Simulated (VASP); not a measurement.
Write the native input for VASP 6.6.1 that does the following.

```
Task                   : single point
Functional             : PBEsol
Dispersion             : D3(BJ)
Potentials or basis    : VASP PAW PBE potentials, release 64 (As, Ga_d)
Cutoff                 : 520 eV
k mesh                 : 8 × 8 × 8
Occupations            : fermi-dirac, width 0.05 eV
Spin                   : no spin polarisation
Dipole correction      : no
Further INCAR settings : ALGO = Normal; EDIFF = 1e-07; NBANDS = 16
```

The structure of GaAs lies in POSCAR:

```
GaAs
1.0
    0.0000000000      2.8013349976      2.8013349976
    2.8013349976      0.0000000000      2.8013349976
    2.8013349976      2.8013349976      0.0000000000
As Ga
1 1
Direct
    0.7500000000      0.7500000000      0.7500000000
    0.0000000000      0.0000000000      0.0000000000
```

These files were run (other wordings do the same):

INCAR

```
SYSTEM = GaAs
  PREC = Accurate
  ENCUT = 520
  EDIFF = 1E-7
  ISMEAR = -1
  SIGMA = 0.05
  LREAL = .FALSE.
  LASPH = .TRUE.
  NELM = 100
  ALGO = Normal
  ISIF = 2
  LWAVE = .FALSE.
  LCHARG = .FALSE.
  GGA = PS
  IVDW = 12
  NBANDS = 16
```

KPOINTS

```
regular mesh
0
G
  8 8 8
  0 0 0
```

Potentials or basis: VASP PAW PBE potentials, release 64 (As, Ga_d).

Run with:

```console
$ cat potpaw_PBE.64/As/POTCAR potpaw_PBE.64/Ga_d/POTCAR > POTCAR
$ mpirun -np 1 vasp_std > vasp.out
```

It gave:

| Quantity | Value |
| --- | --- |
| Pressure | 0.2 GPa |
| Band gap on the k mesh | 0.66 eV, direct |
| Dispersion energy per atom | -0.307 eV |

Caveat: the PAW data sets were made with another functional, which shifts forces and pressure a little.

Run time: 21 s on 1 thread of AMD EPYC 9R45 (Zen 5), with other jobs on the host, peak memory 0.15 GiB.
